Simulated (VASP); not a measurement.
# CdTe: relaxation of the cell

CdTe, F-43m (no. 216), 2 atoms in the cell. R2SCAN; PAW potentials Te, Cd (PBE set).

## Input

INCAR.step1:
```
SYSTEM = CdTe
ALGO = Normal
EDIFF = 1E-8
EDIFFG = -0.005
ENCUT = 500
IBRION = 2
ISIF = 3
ISMEAR = 0
KPAR = 4
LASPH = .TRUE.
LCHARG = .FALSE.
LMIXTAU = .TRUE.
LREAL = .FALSE.
LWAVE = .FALSE.
METAGGA = R2SCAN
NELM = 120
NSW = 60
PREC = Accurate
SIGMA = 0.02
```

INCAR.step2, as INCAR.step1 but for:
```
- EDIFFG = -0.005
- IBRION = 2
+ EDIFFG = -0.001
+ IBRION = 1
```

KPOINTS:
```
k-points
0
Gamma
  8 8 8
```

POSCAR.step1:
```
CdTe
1.0
    0.0000000000      3.2050000000      3.2050000000
    3.2050000000      0.0000000000      3.2050000000
    3.2050000000      3.2050000000      0.0000000000
Te Cd
1 1
Direct
    0.7500000000      0.7500000000      0.7500000000
    0.0000000000      0.0000000000      0.0000000000
```

Commands (each step's output is kept before the next begins):
```
cat potpaw_PBE.64/Te/POTCAR potpaw_PBE.64/Cd/POTCAR > POTCAR
cp INCAR.step1 INCAR
cp POSCAR.step1 POSCAR
mpirun -np 4 vasp_std > vasp.out
cp CONTCAR POSCAR
cp INCAR.step2 INCAR
mpirun -np 4 vasp_std > vasp.out
```

## Result

- Volume (A^3): 70.673
- Pressure left (GPa): 0.00
- Ionic steps: 6
- SCF steps in all: 96

Ionic steps (each pass sets up its plane waves anew for its first cell):

| Pass | Step | Energy (eV) | Volume (A^3/atom) | Pressure (GPa) | SCF steps |
|---|---|---|---|---|---|
| 1 | 1 | -46.59753 | 32.9218 | 3.36 | 25 |
| 1 | 2 | -46.63754 | 36.3241 | -1.08 | 15 |
| 1 | 3 | -46.64455 | 35.3075 | 0.01 | 12 |
| 2 | 4 | -46.64511 | 35.3075 | 0.03 | 25 |
| 2 | 5 | -46.64511 | 35.3450 | -0.01 | 11 |
| 2 | 6 | -46.64511 | 35.3367 | 0.00 | 8 |

The volume after each pass is 35.3075, 35.3368 A^3/atom.

VASP 6.6.1 took 133 s on 4 cores (Intel Xeon 6975P-C (Granite Rapids)), a shared host.
